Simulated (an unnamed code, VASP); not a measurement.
# C (amorphous carbon at 2.60 g/cm^3) in two plane-wave programs

Aim: how closely do two programs agree when they are given the same cell, functional and k mesh? Of the first pair: The structure shown is the start of the unnamed-code relaxation below; VASP solves that cell, so the two are compared at the walk's first step.

Program: the unnamed code. Level of theory: plane waves, with VASP 6.6.1 beside it; PBE. Results are calculated unless marked as measured.

**1. The structure**

The cell holds 96 atoms: 96 C. Cell: a = 9.030 Å, b = 9.030 Å, c = 9.030 Å, α = 90.0°, β = 90.0°, γ = 90.0°. As first built, before any earlier steps moved the atoms or strained the cell (in the runner's words): 96 atoms (96 C) placed at random at 2.6 g/cm^3, melted at 6000 K for 10 ps at fixed volume with the LCBOP (Los and Fasolino, Phys. Rev. B 68, 024107 (2003)). Quenched from 6000 K to 300 K at 200 K/ps and fixed volume, held 5 ps, then minimised at fixed cell.

**2. The unnamed code: relaxation, PBE**

The unnamed code runs on its default PAW (the set named soft_2) files.

The two programs are compared at the cell with which this relaxation starts, whose forces are those of its first step.

The input, input.yaml:

```yaml
crystal:
  lattice:
    - [9.0304, 0.0, 0.0]
    - [0.0, 9.0304, 0.0]
    - [0.0, 0.0, 9.0304]
  atoms:
    - { symbol: C, position: [0.95479, 0.21379, 0.91269] }
    - { symbol: C, position: [0.36608, 0.33393, 0.88456] }
    - { symbol: C, position: [0.56266, 0.34236, 0.65545] }
    - { symbol: C, position: [0.98193, 0.5038, 0.88118] }
    - { symbol: C, position: [0.27456, 0.24062, 0.50434] }
    - { symbol: C, position: [0.96128, 0.49161, 0.45395] }
    - { symbol: C, position: [0.01092, 0.75099, 0.0338] }
    - { symbol: C, position: [0.27171, 0.71852, 0.02932] }
    - { symbol: C, position: [0.28116, 0.59958, 0.68206] }
    - { symbol: C, position: [0.24747, 0.97255, 0.79704] }
    - { symbol: C, position: [0.12667, 0.12986, 0.11072] }
    - { symbol: C, position: [0.15372, 0.58087, 0.29054] }
    - { symbol: C, position: [0.75066, 0.83627, 0.95017] }
    - { symbol: C, position: [0.21611, 0.12543, 0.79793] }
    - { symbol: C, position: [0.28322, 0.95702, 0.48869] }
    - { symbol: C, position: [0.17056, 0.44517, 0.21359] }
    - { symbol: C, position: [0.7918, 0.45402, 0.66338] }
    - { symbol: C, position: [0.72405, 0.31473, 0.65527] }
    - { symbol: C, position: [0.32754, 0.45872, 0.97413] }
    - { symbol: C, position: [0.19426, 0.31626, 0.62143] }
    - { symbol: C, position: [0.57768, 0.47149, 0.14263] }
    - { symbol: C, position: [0.14566, 0.78997, 0.97185] }
    - { symbol: C, position: [0.82245, 0.18613, 0.67508] }
    - { symbol: C, position: [0.03383, 0.61597, 0.38815] }
    - { symbol: C, position: [0.91852, 0.36743, 0.93752] }
    - { symbol: C, position: [0.09028, 0.10089, 0.3763] }
    - { symbol: C, position: [0.99936, 0.87414, 0.75735] }
    - { symbol: C, position: [0.61475, 0.8055, 0.69295] }
    - { symbol: C, position: [0.6567, 0.6715, 0.6263] }
    - { symbol: C, position: [0.11528, 0.20606, 0.70899] }
[... 60 atom lines left out ...]
    - { symbol: C, position: [0.35446, 0.64099, 0.43714] }
    - { symbol: C, position: [0.37677, 0.00185, 0.08421] }
    - { symbol: C, position: [0.52439, 0.03349, 0.54894] }
    - { symbol: C, position: [0.63049, 0.88183, 0.05799] }
    - { symbol: C, position: [0.93338, 0.84748, 0.13169] }
    - { symbol: C, position: [0.2051, 0.83751, 0.56026] }
kpoints:
  mp_grid: { grid: [2, 2, 2] }
hamiltonian:
  xc: pbe
scf:
  occupations: { method: gaussian, width: 0.05 }
output:
  forces: true
relax:
  f_tol: 0.05
  max_steps: 150
  cell: {}
```

Launch:

```console
$ dft run input.yaml --threads 4 --pin off --max-ram 8192MiB --backend cpu --events-out ev --progress --plain --runs-dir out
```

Numbers of over 12 decimals in the logs are rounded to 6 here.

The log of the run:

```text
Engine: dft, x86_64-unknown-linux-gnu
Pseudopotentials: kind: paw
Pseudopotential: C, paw, valence charge 4, recommended cutoff 420 eV (normal), C.paw
Functional definition: PBE
  parameter kappa = 0.804
  parameter beta = 0.066725
  exchange = pbe_x(kappa = kappa, mu = beta*pi^2/3)
  correlation = pbe_c(beta = beta)
Crystal: 96 atoms, lattice volume = 736.412 Å³
Basis set: ecut = 420 eV, 14363 PW (Γ), exchange–correlation on 128×128×128 points (8 copies of the dense FFT grid, shifted against one another)
Bands: 288, of which v1, the nominal top of the filled ones, is band 192 counted from 1 (191 counted from 0)
Symmetry: 1 space group operations
Space group: P1 (ITA 1), of the structure as read, at distance tolerance 9.0e-5 Å
k-points: 8
Non-local potential: C, projectors of the file, l = 0: 2, l = 1: 2, l = 2: 1
PAW form: soft (Blöchl's): semilocal exchange-correlation on the pseudo side does not see the compensation charge
PAW one-centre angular grid: C, 110 points (default); XC on 64 Gauss nodes
Initial density: superposition of atomic densities (neutral atoms: chi_scale 0, normalization atom), corrected by the library's trained network
Initial wavefunctions: pseudopotential atomic-orbital guess
Functional: x = pbe(κ = 0.804, μ = 0.219515), c = pbe(β = 0.066725)
SCF iter   1: F=—  HF=-23995.296486 eV  |F-HF|=—  |Δ(HF+E_count)|=         —  Δρ=1.49e-2  dr2=1.90e0  ethr=1.77e-3  ⟨swp⟩=5.0  Hψ=9308  notcnv=0  defer=572
preconditioner: auto → Kerker (q_TF=auto, 2.448 Å⁻¹)  [metal: Δε(μ)=0.018 eV  Ē_g=14.728 eV  σ=0.050 eV  W_gap=0.20  n_scr=178 (ndim 8)  ℏωp=26.8 eV  f_vac=0.007  D(μ)=21.04/eV (n_scr^D=146)]
SCF iter   2: F=—  HF=-23995.101541 eV  |F-HF|=—  |Δ(HF+E_count)|=   1.95e-1  Δρ=7.94e-3  dr2=6.68e-1  ethr=4.95e-4  ⟨swp⟩=1.0  Hψ=2656  notcnv=0  defer=572
SCF iter   3: F=—  HF=-23995.004327 eV  |F-HF|=—  |Δ(HF+E_count)|=   9.72e-2  Δρ=1.39e-3  dr2=3.33e-2  ethr=1.74e-4  ⟨swp⟩=3.0  Hψ=2934  notcnv=0  defer=573
SCF iter   4: F=—  HF=-23995.002110 eV  |F-HF|=—  |Δ(HF+E_count)|=   2.22e-3  Δρ=4.46e-4  dr2=3.83e-3  ethr=8.66e-6  ⟨swp⟩=3.0  Hψ=2949  notcnv=0  defer=573
SCF iter   5: F=—  HF=-23995.002041 eV  |F-HF|=—  |Δ(HF+E_count)|=   6.87e-5  Δρ=1.88e-4  dr2=6.65e-4  ethr=9.96e-7  ⟨swp⟩=2.6  Hψ=2676  notcnv=0  defer=573
SCF iter   6: F=—  HF=-23995.002078 eV  |F-HF|=—  |Δ(HF+E_count)|=   3.72e-5  Δρ=6.74e-5  dr2=9.56e-5  ethr=1.73e-7  ⟨swp⟩=2.4  Hψ=2393  notcnv=0  defer=573
SCF iter   7: F=—  HF=-23995.003390 eV  |F-HF|=—  |Δ(HF+E_count)|=   1.31e-3  Δρ=2.07e-5  dr2=9.52e-6  ethr=2.49e-8  ⟨swp⟩=2.2  Hψ=3239  notcnv=0  defer=699
SCF iter   8: F=—  HF=-23995.003393 eV  |F-HF|=—  |Δ(HF+E_count)|=   2.47e-6  Δρ=6.87e-6  dr2=1.07e-6  ethr=2.48e-9  ⟨swp⟩=2.1  Hψ=2713  notcnv=0  defer=699
SCF iter   9: F=—  HF=-23995.003393 eV  |F-HF|=—  |Δ(HF+E_count)|=   2.52e-7  Δρ=2.31e-6  dr2=1.22e-7  ethr=2.78e-10  ⟨swp⟩=2.2  Hψ=2871  notcnv=0  defer=699
SCF iter  10: F=-23995.003393 eV  HF=-23995.003393 eV  |F-HF|=2.93e-9  |Δ(HF+E_count)|=   2.03e-8  Δρ=7.69e-7  dr2=1.25e-8  ethr=2.60e-11  ⟨swp⟩=3.2  Hψ=5417  notcnv=0
SCF 1 converged in 10 iterations: F = -23995.003393 eV  dr2 = 1.25e-8
  greatest PAW one-centre occupation: 0.694 electrons in one spin orbital (limit 2), on the C atom at site 56 (counted from 0), in its partial waves of l = 0
relax step   1: F+E_penalty+E_count = -23995.00339315 eV  Δ(F+E_penalty+E_count) = +0.000e0 eV  max|allowed force component| = 4.160e0 eV/Å  Δτ_max = 0.0000 Å  P = +14.135 GPa  Ω = 736.412 Å³  (10 SCF iters, dr2 threshold 1.00e-7 eV, accepted)
Crystal: 96 atoms, lattice volume = 761.653 Å³
Basis set: ecut = 420 eV, 14923 PW (Γ), exchange–correlation on 128×128×128 points (8 copies of the dense FFT grid, shifted against one another)
Initial density: handed on by an earlier stage of this run
Initial wavefunctions: those handed on with the density
iter 1 solved again at ethr=8.97e-4 eV; its pass at ethr=3.10e-3 eV (dr2=3.44e0 eV) is discarded
SCF iter   1: F=—  HF=-24002.559112 eV  |F-HF|=—  |Δ(HF+E_count)|=         —  Δρ=2.38e-2  dr2=3.45e0  ethr=8.97e-4  ⟨swp⟩=7.6  Hψ=11583  notcnv=0  defer=4
preconditioner: auto → LDOS  [metal: Δε(μ)=0.012 eV  Ē_g=14.387 eV  σ=0.050 eV  W_gap=0.14  n_scr=176 (ndim 8)  ℏωp=26.4 eV  f_vac=0.011  D(μ)=25.33/eV (n_scr^D=184)  β→1.0]
SCF iter   2: F=—  HF=-24001.875562 eV  |F-HF|=—  |Δ(HF+E_count)|=   6.84e-1  Δρ=9.00e-3  dr2=7.03e-1  ethr=8.97e-4  ⟨swp⟩=2.2  Hψ=3879  notcnv=0  defer=606
preconditioner: auto → Kerker (q_TF=auto, 2.434 Å⁻¹)  [metal: Δε(μ)=0.011 eV  Ē_g=14.425 eV  σ=0.050 eV  W_gap=0.12  n_scr=176 (ndim 8)  ℏωp=26.4 eV  f_vac=0.009  D(μ)=26.36/eV (n_scr^D=196)  β→0.5]
SCF iter   3: F=—  HF=-24001.689745 eV  |F-HF|=—  |Δ(HF+E_count)|=   1.86e-1  Δρ=3.69e-3  dr2=1.48e-1  ethr=1.83e-4  ⟨swp⟩=2.1  Hψ=2944  notcnv=0  defer=693
[...]
atom  92  C      0.00268068    -0.00096686     0.00377954
  atom  93  C     -0.00071505    -0.00047441    -0.01212551
  atom  94  C     -0.00090568    -0.00253789    -0.00340915
  atom  95  C     -0.00104442     0.00615826     0.00182106
  atom  96  C      0.00355962     0.00215229    -0.00222614
  max |Σ_I F_I| component: 8.34e-6 eV/Å
--- Stress (GPa, compression-positive) ---
       -0.001063      -0.000835       0.013139
       -0.000835      -0.006603      -0.004606
        0.013139      -0.004606       0.010028
  P = ⅓ Tr σ = 0.0008 GPa (0.008 kbar)
--- Relaxed structure (76 steps of the walk, 63 accepted, 2 SCFs on fresh bases) ---
  F+E_penalty+E_count = -24013.55530867 eV   max|allowed force component| = 1.868e-2 eV/Å   (the final SCF, on the basis selected at the relaxed cell)
  cell:  # Å, volume = 740.3702 Å³
    - [9.242073, 0.226206, 0.482662]
    - [0.226206, 9.151847, -0.160980]
    - [0.482662, -0.160980, 8.787049]
  atoms:
    - { symbol: C, position: [1.010046, 0.171170, 0.882595] }
    - { symbol: C, position: [0.353925, 0.334921, 0.910051] }
    - { symbol: C, position: [0.554585, 0.353472, 0.653298] }
    - { symbol: C, position: [1.009983, 0.490033, 0.821577] }
    - { symbol: C, position: [0.282356, 0.274299, 0.519617] }
    - { symbol: C, position: [0.912391, 0.522139, 0.380875] }
    - { symbol: C, position: [0.00410674, 0.717509, 0.025714] }
    - { symbol: C, position: [0.267288, 0.723827, 0.022216] }
    - { symbol: C, position: [0.264818, 0.620456, 0.677010] }
    - { symbol: C, position: [0.223878, 0.983213, 0.820169] }
    - { symbol: C, position: [0.070666, 0.085919, 0.121413] }
    - { symbol: C, position: [0.159508, 0.578871, 0.316561] }
    - { symbol: C, position: [0.768790, 0.823184, 0.998398] }
    - { symbol: C, position: [0.170153, 0.142059, 0.829031] }
    - { symbol: C, position: [0.268279, 0.981654, 0.509088] }
    - { symbol: C, position: [0.196898, 0.435360, 0.261196] }
    - { symbol: C, position: [0.774681, 0.446213, 0.630332] }
    - { symbol: C, position: [0.720145, 0.310440, 0.634052] }
    - { symbol: C, position: [0.349688, 0.470992, 1.000861] }
    - { symbol: C, position: [0.192823, 0.345070, 0.637940] }
    - { symbol: C, position: [0.619763, 0.390920, 0.115066] }
    - { symbol: C, position: [0.137990, 0.780410, 0.964352] }
    - { symbol: C, position: [0.813177, 0.180670, 0.658795] }
    - { symbol: C, position: [0.021462, 0.636170, 0.360239] }
[...]
- { symbol: C, position: [0.467645, 0.058514, 0.731772] }
    - { symbol: C, position: [0.822255, 0.887253, 0.837115] }
    - { symbol: C, position: [0.390252, 0.684018, 0.409921] }
    - { symbol: C, position: [0.369542, 0.00293447, 0.118726] }
    - { symbol: C, position: [0.508189, 0.042156, 0.562680] }
    - { symbol: C, position: [0.618752, 0.872241, 0.095850] }
    - { symbol: C, position: [0.896856, 0.833416, 0.104611] }
    - { symbol: C, position: [0.196321, 0.851524, 0.557058] }
```

The job ended after 14 min (4 threads of AMD EPYC 9R45 (Zen 5), shared host; peak memory 4.8 GiB).

**3. VASP: single point, PBE, start cell, pair 1**

The same cell, functional, mesh and smearing now go to VASP, with its own data sets.

Lines of VASP's logs that name or quote its potential files are left out.

The input, INCAR:

```
SYSTEM = C
PREC = Accurate
ENCUT = 520
EDIFF = 1E-06
NELM = 120
ISMEAR = 0
SIGMA = 0.05
LREAL = Auto
ALGO = Normal
GGA = PE
NBANDS = 264
LORBIT = 11
LWAVE = .FALSE.
LCHARG = .FALSE.
ISIF = 2
LASPH = .TRUE.
GGA_COMPAT = .FALSE.
KPAR = 8
```

The input, POSCAR:

```
C
1.0
    9.0304000000      0.0000000000      0.0000000000
    0.0000000000      9.0304000000      0.0000000000
    0.0000000000      0.0000000000      9.0304000000
C
96
Direct
    0.9547860560      0.2137889794      0.9126948972
    0.3660745925      0.3339276223      0.8845566088
    0.5626550319      0.3423547130      0.6554526931
    0.9819277108      0.5037982814      0.8811791283
    0.2745614812      0.2406205705      0.5043408930
    0.9612752481      0.4916061304      0.4539555280
    0.0109186747      0.7509855599      0.0337969525
    0.2717044649      0.7185174522      0.0293231751
    0.2811614103      0.5995747697      0.6820628101
    0.2474751949      0.9725482814      0.7970411056
    0.1266721297      0.1298613572      0.1107149185
    0.1537251949      0.5808712792      0.2905408398
    0.7506644224      0.8362752481      0.9501683203
    0.2161144578      0.1254318746      0.7979270021
    0.2832211198      0.9570229447      0.4886937456
    0.1705572289      0.4451740787      0.2135896527
    0.7918032424      0.4540219702      0.6633814670
    0.7240543055      0.3147258150      0.6552755138
    0.3275380936      0.4587172218      0.9741318214
    0.1942549610      0.3162650602      0.6214342665
    0.5776820517      0.4714852055      0.1426293409
    0.1456635365      0.7899650071      0.9718506378
    0.8224552622      0.1861268604      0.6750753012
    0.0338301736      0.6159749291      0.3881555634
    0.9185196669      0.3674255847      0.9375221474
    0.0902839298      0.1008925408      0.3762956237
    0.9993577250      0.8741362509      0.7573529412
    0.6147457477      0.8055014174      0.6929482636
    0.6567040220      0.6714984940      0.6262956237
    0.1152772856      0.2060595322      0.7089940645
[... 60 atom lines left out ...]
    0.3544582743      0.6409904323      0.4371345677
    0.3767717931      0.0018493090      0.0842044649
    0.5243953756      0.0334868887      0.5489347094
    0.6304925585      0.8818324770      0.0579930014
    0.9333805811      0.8474818391      0.1316885188
    0.2050961198      0.8375044295      0.5602631113
```

The input, KPOINTS:

```
Automatic mesh
0
Gamma
2 2 2
0 0 0
```

The projector-augmented-wave data sets are C (PBE family, release 64).

Launch:

```console
$ mpirun -np 8 vasp_std
```

The log of the run:

```text
[banner, memory and clock lines left out]
running    8 mpi-ranks, on    1 nodes
[...]
|                                                                             |
|           W    W    AA    RRRRR   N    N  II  N    N   GGGG   !!!           |
|           W    W   A  A   R    R  NN   N  II  NN   N  G    G  !!!           |
|           W    W  A    A  R    R  N N  N  II  N N  N  G       !!!           |
|           W WW W  AAAAAA  RRRRR   N  N N  II  N  N N  G  GGG   !            |
|           WW  WW  A    A  R   R   N   NN  II  N   NN  G    G                |
|           W    W  A    A  R    R  N    N  II  N    N   GGGG   !!!           |
|                                                                             |
|     For optimal performance we recommend to set                             |
|       NCORE = 2 up to number-of-cores-per-socket                            |
|     NCORE specifies how many cores store one orbital (NPAR=cpu/NCORE).      |
|     This setting can greatly improve the performance of VASP for DFT.       |
|     The default, NCORE=1 might be grossly inefficient on modern             |
|     multi-core architectures or massively parallel machines. Do your        |
|     Unfortunately you need to use the default for GW and RPA                |
|     calculations (for HF NCORE is supported but not extensively tested      |
|     yet).                                                                   |
|                                                                             |

 LDA part: xc-table for (Slater+PW92), standard interpolation
 POSCAR, INCAR and KPOINTS ok, starting setup
[...]
entering main loop
       N       E                     dE             d eps       ncg     rms          rms(c)
DAV:   1     0.147851551076E+04    0.14785E+04   -0.19892E+05  4224   0.139E+03
DAV:   2    -0.697057045407E+03   -0.21756E+04   -0.20479E+04  5264   0.293E+02
DAV:   3    -0.837651563409E+03   -0.14059E+03   -0.13644E+03  4904   0.712E+01
DAV:   4    -0.840779105572E+03   -0.31275E+01   -0.31110E+01  5056   0.110E+01
[...]
DAV:  17    -0.790236664652E+03   -0.10020E-04   -0.20960E-05  4784   0.108E-02    0.819E-03
DAV:  18    -0.790236667566E+03   -0.29146E-05   -0.63454E-06  4688   0.535E-03    0.431E-03
DAV:  19    -0.790236668205E+03   -0.63884E-06   -0.11777E-06  2824   0.248E-03
   1 F= -.79023667E+03 E0= -.79022300E+03  d E =-.273434E-01
```

(Part 1 of 2 ends here.)

[Lines on the potential files, build, host, timing and source positions are cut from VASP's logs without a mark.]

[Logs are printed without paths, hosts, clocks, repeated set-up lines and the standing remarks that a program may print on its own settings, such as how far it seeks lower states.]

[Hosts, paths, dates, database ids (printed as entryN), source tags and the programs' standing remarks are cut or masked in the printed files.]

[VASP runs that did not converge can be left out without a line of their own.]
